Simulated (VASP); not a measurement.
# MgZn2 (Fd-3m) in VASP: notebook

The runs below take MgZn2 through single point, with r2SCAN.

Program: VASP 6.6.1. These are calculated values, not measurements. Logs are shortened: lines on timing, memory, paths and dates and some standing lists are left out, and cuts for length are marked.

## Step 1: Starting point

Symmetry: Fd-3m, No. 227, cubic system. The conventional cell has a = 7.284 Å, b = 7.284 Å, c = 7.284 Å, α = 90.00°, β = 90.00°, γ = 90.00°. Mg (site symmetry -43m) is surrounded by 12 Zn at 3.02 Å and 4 Mg at 3.15 Å. Zn (site symmetry -3m) is surrounded by 6 Zn at 2.58 Å.

The cell comes from a database or a generator and needn't be the stable form of this composition.

## Step 2: Single point, r2SCAN

POSCAR

```
MgZn2
1.0
    5.1506360000      0.0000000000      0.0000000000
    2.5753180000      4.4605816216      0.0000000000
    2.5753180000      1.4868605405      4.2054766836
Mg Zn
2 4
Direct
    0.7500000000      0.7500000000      0.7500000000
    0.5000000000      0.5000000000      0.5000000000
    0.1250000000      0.1250000000      0.1250000000
    0.6250000000      0.1250000000      0.1250000000
    0.1250000000      0.1250000000      0.6250000000
    0.1250000000      0.6250000000      0.1250000000
```

INCAR.step1

```
SYSTEM = MgZn2
  PREC = Accurate
  ENCUT = 520
  ISMEAR = 1
  SIGMA = 0.15
  LREAL = .FALSE.
  LASPH = .TRUE.
  NELM = 60
  NBANDS = 35
  GGA = PE
  ALGO = Normal
  EDIFF = 1E-4
  LWAVE = .TRUE.
  LCHARG = .FALSE.
```

INCAR.step2

```
SYSTEM = MgZn2
  PREC = Accurate
  ENCUT = 520
  EDIFF = 1E-6
  ISMEAR = 1
  SIGMA = 0.15
  LREAL = .FALSE.
  LASPH = .TRUE.
  NELM = 60
  ALGO = Normal
  ISIF = 2
  LWAVE = .FALSE.
  LCHARG = .FALSE.
  METAGGA = R2SCAN
  LMIXTAU = .TRUE.
  NBANDS = 35
  ISTART = 1
```

KPOINTS

```
regular mesh
0
G
  6 6 6
  0 0 0
```

Potentials or basis: VASP PAW PBE potentials, release 64 (Mg, Zn).

Command:

```console
> cat potpaw_PBE.64/Mg/POTCAR potpaw_PBE.64/Zn/POTCAR > POTCAR
> cp INCAR.step1 INCAR
> mpirun -np 1 vasp_std > vasp.out
> cp INCAR.step2 INCAR
> mpirun -np 1 vasp_std > vasp.out
```

OUTCAR:

```text
SYSTEM = MgZn2
   PREC = Accurate
   ENCUT = 520
   EDIFF = 1E-6
   ISMEAR = 1
   LREAL = .FALSE.
   LASPH = .TRUE.
   NELM = 60
   ISIF = 2
   METAGGA = R2SCAN
   ISTART = 1

 ion  position               nearest neighbor table
   1  0.750  0.750  0.750-   5 3.02   4 3.02   3 3.02   6 3.02   3 3.02   4 3.02   5 3.02   5 3.02
                             6 3.02   6 3.02   4 3.02   3 3.02   2 3.15   2 3.15   2 3.15   2 3.15
   2  0.500  0.500  0.500-   5 3.02   3 3.02   4 3.02   6 3.02   4 3.02   3 3.02   5 3.02   5 3.02
                             6 3.02   6 3.02   3 3.02   4 3.02   1 3.15   1 3.15   1 3.15   1 3.15
   3  0.125  0.125  0.125-   6 2.58   6 2.58   5 2.58   5 2.58   4 2.58   4 2.58   2 3.02   1 3.02
                             2 3.02   1 3.02   2 3.02   1 3.02
   4  0.625  0.125  0.125-   6 2.58   6 2.58   5 2.58   5 2.58   3 2.58   3 2.58   1 3.02   2 3.02
                             1 3.02   2 3.02   1 3.02   2 3.02
   5  0.125  0.125  0.625-   3 2.58   3 2.58   4 2.58   4 2.58   6 2.58   6 2.58   1 3.02   2 3.02
                             2 3.02   1 3.02   1 3.02   2 3.02
   6  0.125  0.625  0.125-   3 2.58   3 2.58   4 2.58   4 2.58   5 2.58   5 2.58   2 3.02   1 3.02
                             1 3.02   2 3.02   2 3.02   1 3.02

  LATTYP: Found a face centered cubic cell.
 ALAT       =     7.2840992860

  Lattice vectors:

 A1 = (   5.1506360000,   0.0000000000,   0.0000000000)
 A2 = (   2.5753180000,   4.4605816216,   0.0000000000)
 A3 = (   2.5753180000,   1.4868605405,   4.2054766836)

Analysis of symmetry for initial positions (statically):
=====================================================================
 Subroutine PRICEL returns:
 Original cell was already a primitive cell.

 Routine SETGRP: Setting up the symmetry group for a
 face centered cubic supercell.

 Subroutine GETGRP returns: Found 48 space group operations
 (whereof 24 operations were pure point group operations)
 out of a pool of 48 trial point group operations.

The static configuration has the point symmetry T_d .
 The point group associated with its full space group is O_h .

Analysis of symmetry for dynamics (positions and initial velocities):
=====================================================================
 Subroutine PRICEL returns:
 Original cell was already a primitive cell.

 Routine SETGRP: Setting up the symmetry group for a
 face centered cubic supercell.

 Subroutine GETGRP returns: Found 48 space group operations
 (whereof 24 operations were pure point group operations)
 out of a pool of 48 trial point group operations.

The dynamic configuration has the point symmetry T_d .
 The point group associated with its full space group is O_h .

 Subroutine INISYM returns: Found 48 space group operations
 (whereof 24 operations are pure point group operations),
 and found     1 'primitive' translations

----------------------------------------------------------------------------------------

                                     Primitive cell

  volume of cell :      96.6201

  direct lattice vectors                    reciprocal lattice vectors
     5.150636000  0.000000000  0.000000000     0.194150781 -0.112093005 -0.079261724
     2.575318000  4.460581622  0.000000000     0.000000000  0.224186011 -0.079261724
     2.575318000  1.486860540  4.205476684     0.000000000  0.000000000  0.237785173

  length of vectors
     5.150636000  5.150636000  5.150636000     0.237785173  0.237785173  0.237785173

  position of ions in fractional coordinates (direct lattice)
     0.750000000  0.750000000  0.750000000
     0.500000000  0.500000000  0.500000000
     0.125000000  0.125000000  0.125000000
     0.625000000  0.125000000  0.125000000
     0.125000000  0.125000000  0.625000000
     0.125000000  0.625000000  0.125000000

  ion indices of the primitive-cell ions
   primitive index   ion index
                 1           1
                 2           2
                 3           3
                 4           4
                 5           5
                 6           6

----------------------------------------------------------------------------------------

 KPOINTS: regular mesh

Automatic generation of k-mesh.
 Grid dimensions read from file:
 generate k-points for:    6    6    6

 Generating k-lattice:

  Cartesian coordinates                     Fractional coordinates (reciprocal lattice)
     0.032358463 -0.018682168 -0.013210287     0.166666667  0.000000000  0.000000000
     0.000000000  0.037364335 -0.013210287     0.000000000  0.166666667  0.000000000
     0.000000000  0.000000000  0.039630862     0.000000000  0.000000000  0.166666667

  Length of vectors
     0.039630862  0.039630862  0.039630862

  Shift w.r.t. Gamma in fractional coordinates (k-lattice)
     0.000000000  0.000000000  0.000000000

 Subroutine IBZKPT returns following result:
 ===========================================

 Found     16 irreducible k-points:

 Following reciprocal coordinates:
            Coordinates               Weight
  0.000000  0.000000  0.000000      1.000000
  0.166667  0.000000 -0.000000      8.000000
  0.333333  0.000000  0.000000      8.000000
  0.500000  0.000000 -0.000000      4.000000
  0.166667  0.166667 -0.000000      6.000000
  0.333333  0.166667 -0.000000     24.000000
[... 8 lines left out ...]
 -0.333333  0.333333  0.166667     24.000000
 -0.333333  0.500000  0.166667     12.000000
   k-points           NKPTS =     16   k-points in BZ     NKDIM =     16   number of bands    NBANDS=     35
   number of dos      NEDOS =    301   number of ions     NIONS =      6
   total plane-waves  NPLWV =  64000
   dimension x,y,z NGX =    40 NGY =   40 NGZ =   40
   dimension x,y,z NGXF=    80 NGYF=   80 NGZF=   80
   ions per type =               2   4
   NGX,Y,Z   is equivalent  to a cutoff of  12.91, 12.91, 12.91 a.u.
   NGXF,Y,Z  is equivalent  to a cutoff of  25.82, 25.82, 25.82 a.u.
 SYSTEM =  MgZn2
   PREC   = accura    normal or accurate (medium, high low for compatibility)
   ISTART =      1    job   : 0-new  1-cont  2-samecut
   ICHARG =      0    charge: 1-file 2-atom 10-const
   ISPIN  =      1    spin polarized calculation?
   LNONCOLLINEAR =      F non collinear calculations
   LSORBIT =      F    spin-orbit coupling
   LASPH  =      T    aspherical Exc in radial PAW
   ENCUT  =  520.0 eV  38.22 Ry    6.18 a.u.   9.58  9.58  9.58*2*pi/ulx,y,z
   NELM   =     60;   NELMIN=  2; NELMDL=  0     # of ELM steps
   EDIFF  = 0.1E-05   stopping-criterion for ELM
   LREAL  =      F    real-space projection
   EDIFFG = 0.1E-04   stopping-criterion for IOM
   NSW    =      0    number of steps for IOM
   IBRION =     -1    ionic relax: 0-MD 1-quasi-New 2-CG
   NFREE  =      0    steps in history (QN), initial steepest desc. (CG)
   ISIF   =      2    stress and relaxation
   ISYM   =      2    0-nonsym 1-usesym 2-fastsym
   POTIM  = 0.5000    time-step for ionic-motion
   TEBEG  =    0.0;   TEEND  =   0.0 temperature during run
   PSTRESS=    0.0 pullay stress
   NELECT =      52.0000    total number of electrons
   NUPDOWN=      -1.0000    fix difference up-down
   EMIN   =  10.00;   EMAX   =-10.00  energy-range for DOS
   EFERMI =   0.00;   METHOD = LEGACY
   ISMEAR =     1;   SIGMA  =   0.15  broadening in eV -4-tet -1-fermi 0-gaus
   EFERMI_NEDOS =   21; number of points for ismear=-14 and -15
   IALGO  =     38    algorithm
   IMIX   =      4    mixing-type and parameters
     AMIX     =   0.40;   BMIX     =  1.00
     AMIX_MAG =   1.60;   BMIX_MAG =  1.00
  volume/ion in A,a.u.               =      16.10       108.67
  Fermi-wavevector in a.u.,A,eV,Ry     =   1.331640  2.516434 24.126727  1.773264
  Thomas-Fermi vector in A             =   2.460635
   LORBIT       =      0    0 simple, 1 ext, 2 COOP (PROOUT), +10 PAW based schemes
   METAGGA = R2SCAN    functional components
   LHFCALC =     F    Hartree Fock is set to
   AEXX    =    0.0000 exact exchange contribution
   IVDW    =     0    specifies the selected vdW correction
   LEPSILON=     F    determine dielectric tensor
   LRPA    =     F    only Hartree local field effects (RPA)
 non-spin polarized calculation
 Methfessel and Paxton  Order N= 1 SIGMA  =   0.15
  energy-cutoff  :      520.00
  volume of cell :       96.62
 maximum number of plane-waves:      2637
 NGX is ok and might be reduce to    40
   NGX = 19   NGY = 19   NGZ = 19

 number of electron      52.0000017 magnetization

 Free energy of the ion-electron system (eV)
  ---------------------------------------------------
  ext. energy  EPLUGINS =         0.00000000
  ---------------------------------------------------
  free energy    TOTEN  =       -44.79418285 eV

  energy without entropy =      -44.78660555  energy(sigma->0) =      -44.79165708

 E-fermi :   3.5982     XC(G=0): -11.6335

 val. band max:        3.5583904326   @ k =   0.5000   0.1667  -0.0000
 cond. band min:       3.6158936123   @ k =   0.1667   0.0000  -0.0000
 fundamental gap:      0.0575031797
 Fermi energy:         3.5982186253

 k-point     1 :       0.0000    0.0000    0.0000
  band No.  band energies     occupation
      1      -7.1386      2.00000
      2      -5.5454      2.00000
      3      -5.3019      2.00000
      4      -5.3019      2.00000
      5      -5.3019      2.00000
      6      -5.0384      2.00000
[... 27 lines left out ...]
     34       6.9278      0.00000
     35       8.6167      0.00000

 k-point     2 :       0.1667    0.0000   -0.0000
  band No.  band energies     occupation
      1      -6.9202      2.00000
      2      -5.4586      2.00000
      3      -5.2845      2.00000
      4      -5.2512      2.00000
      5      -5.2512      2.00000
      6      -5.0107      2.00000
[... 27 lines left out ...]
     34       8.2638      0.00000
     35       9.8915      0.00000
[... 492 lines left out ...]
     34      11.0548      0.00000
     35      12.2819      0.00000

 k-point    16 :      -0.3333    0.5000    0.1667
  band No.  band energies     occupation
      1      -5.3524      2.00000
      2      -5.3523      2.00000
      3      -5.0154      2.00000
      4      -5.0153      2.00000
      5      -4.8545      2.00000
      6      -4.8545      2.00000
[... 27 lines left out ...]
     34      10.3378      0.00000
     35      10.9086      0.00000

------------------------ aborting loop because EDIFF is reached ----------------------------------------

  FORCE on cell =-STRESS in cart. coord.  units (eV):
  Direction    XX          YY          ZZ          XY          YZ          ZX
  --------------------------------------------------------------------------------------
  -------------------------------------------------------------------------------------
  Total       -0.1072021     -0.1072021     -0.1072021     -0.0000000      0.0000000     -0.0000000
  in kB       -1.7776502     -1.7776502     -1.7776502     -0.0000000      0.0000000     -0.0000000
  external PRESSURE =      -1.7776502 kB  Pullay stress =       0.0000000 kB

 VOLUME and BASIS-vectors are now :
 -----------------------------------------------------------------------------
  energy-cutoff  :      520.00
  volume of cell :       96.62
      direct lattice vectors                 reciprocal lattice vectors
     5.150636000  0.000000000  0.000000000     0.194150781 -0.112093005 -0.079261724
     2.575318000  4.460581622  0.000000000     0.000000000  0.224186011 -0.079261724
     2.575318000  1.486860540  4.205476684     0.000000000  0.000000000  0.237785173

 POSITION                                       TOTAL-FORCE (eV/Angst)
 -----------------------------------------------------------------------------------
      7.72595      4.46058      3.15411        -0.000000     -0.000000     -0.000000
      5.15064      2.97372      2.10274         0.000000      0.000000      0.000000
      1.28766      0.74343      0.52568         0.000000     -0.000000     -0.000000
      3.86298      0.74343      0.52568         0.000000     -0.000000     -0.000000
      2.57532      1.48686      2.62842         0.000000     -0.000000     -0.000000
      2.57532      2.97372      0.52568         0.000000     -0.000000     -0.000000
 -----------------------------------------------------------------------------------
    total drift:                                0.000000      0.000000     -0.000000

  FREE ENERGIE OF THE ION-ELECTRON SYSTEM (eV)
  ---------------------------------------------------
  free  energy   TOTEN  =       -44.7941828524 eV

  energy  without entropy=      -44.7866055489  energy(sigma->0) =      -44.79165708
```

Run time: 2.7 min. Hardware: 1 thread of Intel Xeon Platinum 8488C (Sapphire Rapids), shared host; peak memory 0.27 GiB.

What came out:

* Free energy: -44.7942 eV
* Pressure: -0.2 GPa
* Band gap on the k mesh: none (metal or under the smearing width)

Levels at points of the mesh, in eV from the Fermi level:
```
           k point  band 23  band 24  band 25  band 26  band 27  band 28  band 29  band 30
(0.00, 0.00, 0.00)    -1.79    -1.79    -1.79    -0.14    -0.14    -0.14     0.98     0.98
(0.50, 0.00, 0.00)    -2.94    -1.75    -1.75    -1.65    -1.65     1.02     3.70     3.70
(0.50, 0.50, 0.00)    -3.89    -3.89    -3.36    -3.36     4.57     4.57     5.13     5.13
```

Caveat: the PAW data sets were made with another functional, which shifts forces and pressure a little.

## Step 3: Single point, r2SCAN

POSCAR is that of step 2.

INCAR.step1

```
PREC     = Accurate       # precision mode
ENCUT    = 520            # plane-wave cutoff, eV
ISMEAR   = 1              # smearing method
SIGMA    = 0.15           # smearing width, eV
LREAL    = F              # projectors in reciprocal space
LASPH    = T              # aspherical terms in the spheres
NELM     = 60             # most SCF steps
NBANDS   = 35             # bands
GGA      = PE             # functional
ALGO     = Normal         # electronic algorithm
EDIFF    = 1E-4           # SCF threshold, eV
LWAVE    = T              # write WAVECAR
LCHARG   = F              # write CHGCAR
```

INCAR.step2

```
PREC     = Accurate       # precision mode
ENCUT    = 520            # plane-wave cutoff, eV
EDIFF    = 1E-7           # SCF threshold, eV
ISMEAR   = 1              # smearing method
SIGMA    = 0.15           # smearing width, eV
LREAL    = F              # projectors in reciprocal space
LASPH    = T              # aspherical terms in the spheres
NELM     = 60             # most SCF steps
ALGO     = Normal         # electronic algorithm
ISIF     = 2              # what is computed and relaxed
LWAVE    = F              # write WAVECAR
LCHARG   = F              # write CHGCAR
METAGGA  = R2SCAN         # meta-GGA
LMIXTAU  = T            
NBANDS   = 35             # bands
ISTART   = 1
```

KPOINTS

```
Automatic mesh
0
Gamma
  6 6 6
```

Potentials or basis: VASP PAW PBE potentials, release 64 (Mg, Zn).

Command:

```console
> cat potpaw_PBE.64/Mg/POTCAR potpaw_PBE.64/Zn/POTCAR > POTCAR
> cp INCAR.step1 INCAR
> mpirun -np 1 vasp_std > vasp.out
> cp INCAR.step2 INCAR
> mpirun -np 1 vasp_std > vasp.out
```

OUTCAR:

```text
PREC = Accurate
   ENCUT = 520
   EDIFF = 1E-7
   ISMEAR = 1
   LREAL = F
   LASPH = T
   NELM = 60
   ISIF = 2
   METAGGA = R2SCAN
   ISTART = 1

 ion  position               nearest neighbor table
   1  0.750  0.750  0.750-   5 3.02   4 3.02   3 3.02   6 3.02   3 3.02   4 3.02   5 3.02   5 3.02
                             6 3.02   6 3.02   4 3.02   3 3.02   2 3.15   2 3.15   2 3.15   2 3.15
   2  0.500  0.500  0.500-   5 3.02   3 3.02   4 3.02   6 3.02   4 3.02   3 3.02   5 3.02   5 3.02
                             6 3.02   6 3.02   3 3.02   4 3.02   1 3.15   1 3.15   1 3.15   1 3.15
   3  0.125  0.125  0.125-   6 2.58   6 2.58   5 2.58   5 2.58   4 2.58   4 2.58   2 3.02   1 3.02
                             2 3.02   1 3.02   2 3.02   1 3.02
[... 815 lines left out ...]
  in kB       -1.9884940     -1.9884940     -1.9884940      0.0000000      0.0000000     -0.0000000
  external PRESSURE =      -1.9884940 kB  Pullay stress =       0.0000000 kB

 VOLUME and BASIS-vectors are now :
 -----------------------------------------------------------------------------
  energy-cutoff  :      520.00
  volume of cell :       96.62
      direct lattice vectors                 reciprocal lattice vectors
     5.150636000  0.000000000  0.000000000     0.194150781 -0.112093005 -0.079261724
     2.575318000  4.460581622  0.000000000     0.000000000  0.224186011 -0.079261724
     2.575318000  1.486860540  4.205476684     0.000000000  0.000000000  0.237785173

 POSITION                                       TOTAL-FORCE (eV/Angst)
 -----------------------------------------------------------------------------------
      7.72595      4.46058      3.15411         0.000000     -0.000000     -0.000000
      5.15064      2.97372      2.10274        -0.000000      0.000000      0.000000
      1.28766      0.74343      0.52568         0.000000      0.000000     -0.000000
      3.86298      0.74343      0.52568         0.000000      0.000000     -0.000000
      2.57532      1.48686      2.62842         0.000000      0.000000     -0.000000
      2.57532      2.97372      0.52568         0.000000      0.000000     -0.000000
 -----------------------------------------------------------------------------------
    total drift:                                0.000000      0.000000     -0.000000

  FREE ENERGIE OF THE ION-ELECTRON SYSTEM (eV)
  ---------------------------------------------------
  free  energy   TOTEN  =       -44.7941827392 eV

  energy  without entropy=      -44.7866052377  energy(sigma->0) =      -44.79165691
```

OSZICAR.step1:

```text
N       E                     dE             d eps       ncg     rms          rms(c)
DAV:   1     0.311349542654E+03    0.31135E+03   -0.24463E+04  1120   0.201E+03
DAV:   2     0.118253569023E+02   -0.29952E+03   -0.29081E+03  1120   0.387E+02
DAV:   3    -0.850872234813E+01   -0.20334E+02   -0.20111E+02  1202   0.110E+02
DAV:   4    -0.882569241177E+01   -0.31697E+00   -0.31657E+00  1237   0.138E+01
DAV:   5    -0.882795095035E+01   -0.22585E-02   -0.22584E-02  1221   0.958E-01    0.653E+00
DAV:   6    -0.822270463217E+01    0.60525E+00   -0.33233E+00  1326   0.302E+01    0.481E+00
DAV:   7    -0.818053364813E+01    0.42171E-01   -0.20008E-01  1335   0.613E+00    0.240E+00
DAV:   8    -0.816166008319E+01    0.18874E-01   -0.14366E-02  1221   0.758E-01    0.141E-01
DAV:   9    -0.816118868819E+01    0.47140E-03   -0.15627E-03  1449   0.505E-01    0.711E-02
DAV:  10    -0.816118771857E+01    0.96962E-06   -0.33562E-04  1072   0.119E-01
   1 F= -.81611877E+01 E0= -.81583681E+01  d E =-.845897E-02
```

Run time: 2.8 min. Hardware: 1 thread of Intel Xeon Platinum 8488C (Sapphire Rapids), shared host; peak memory 0.27 GiB.

Results:

| Quantity | Value |
| --- | --- |
| Free energy | -44.7942 eV |
| Pressure | -0.2 GPa |
| Band gap on the k mesh | none (metal or under the smearing width) |

Caveat: the PAW data sets were made with another functional, which shifts forces and pressure a little.
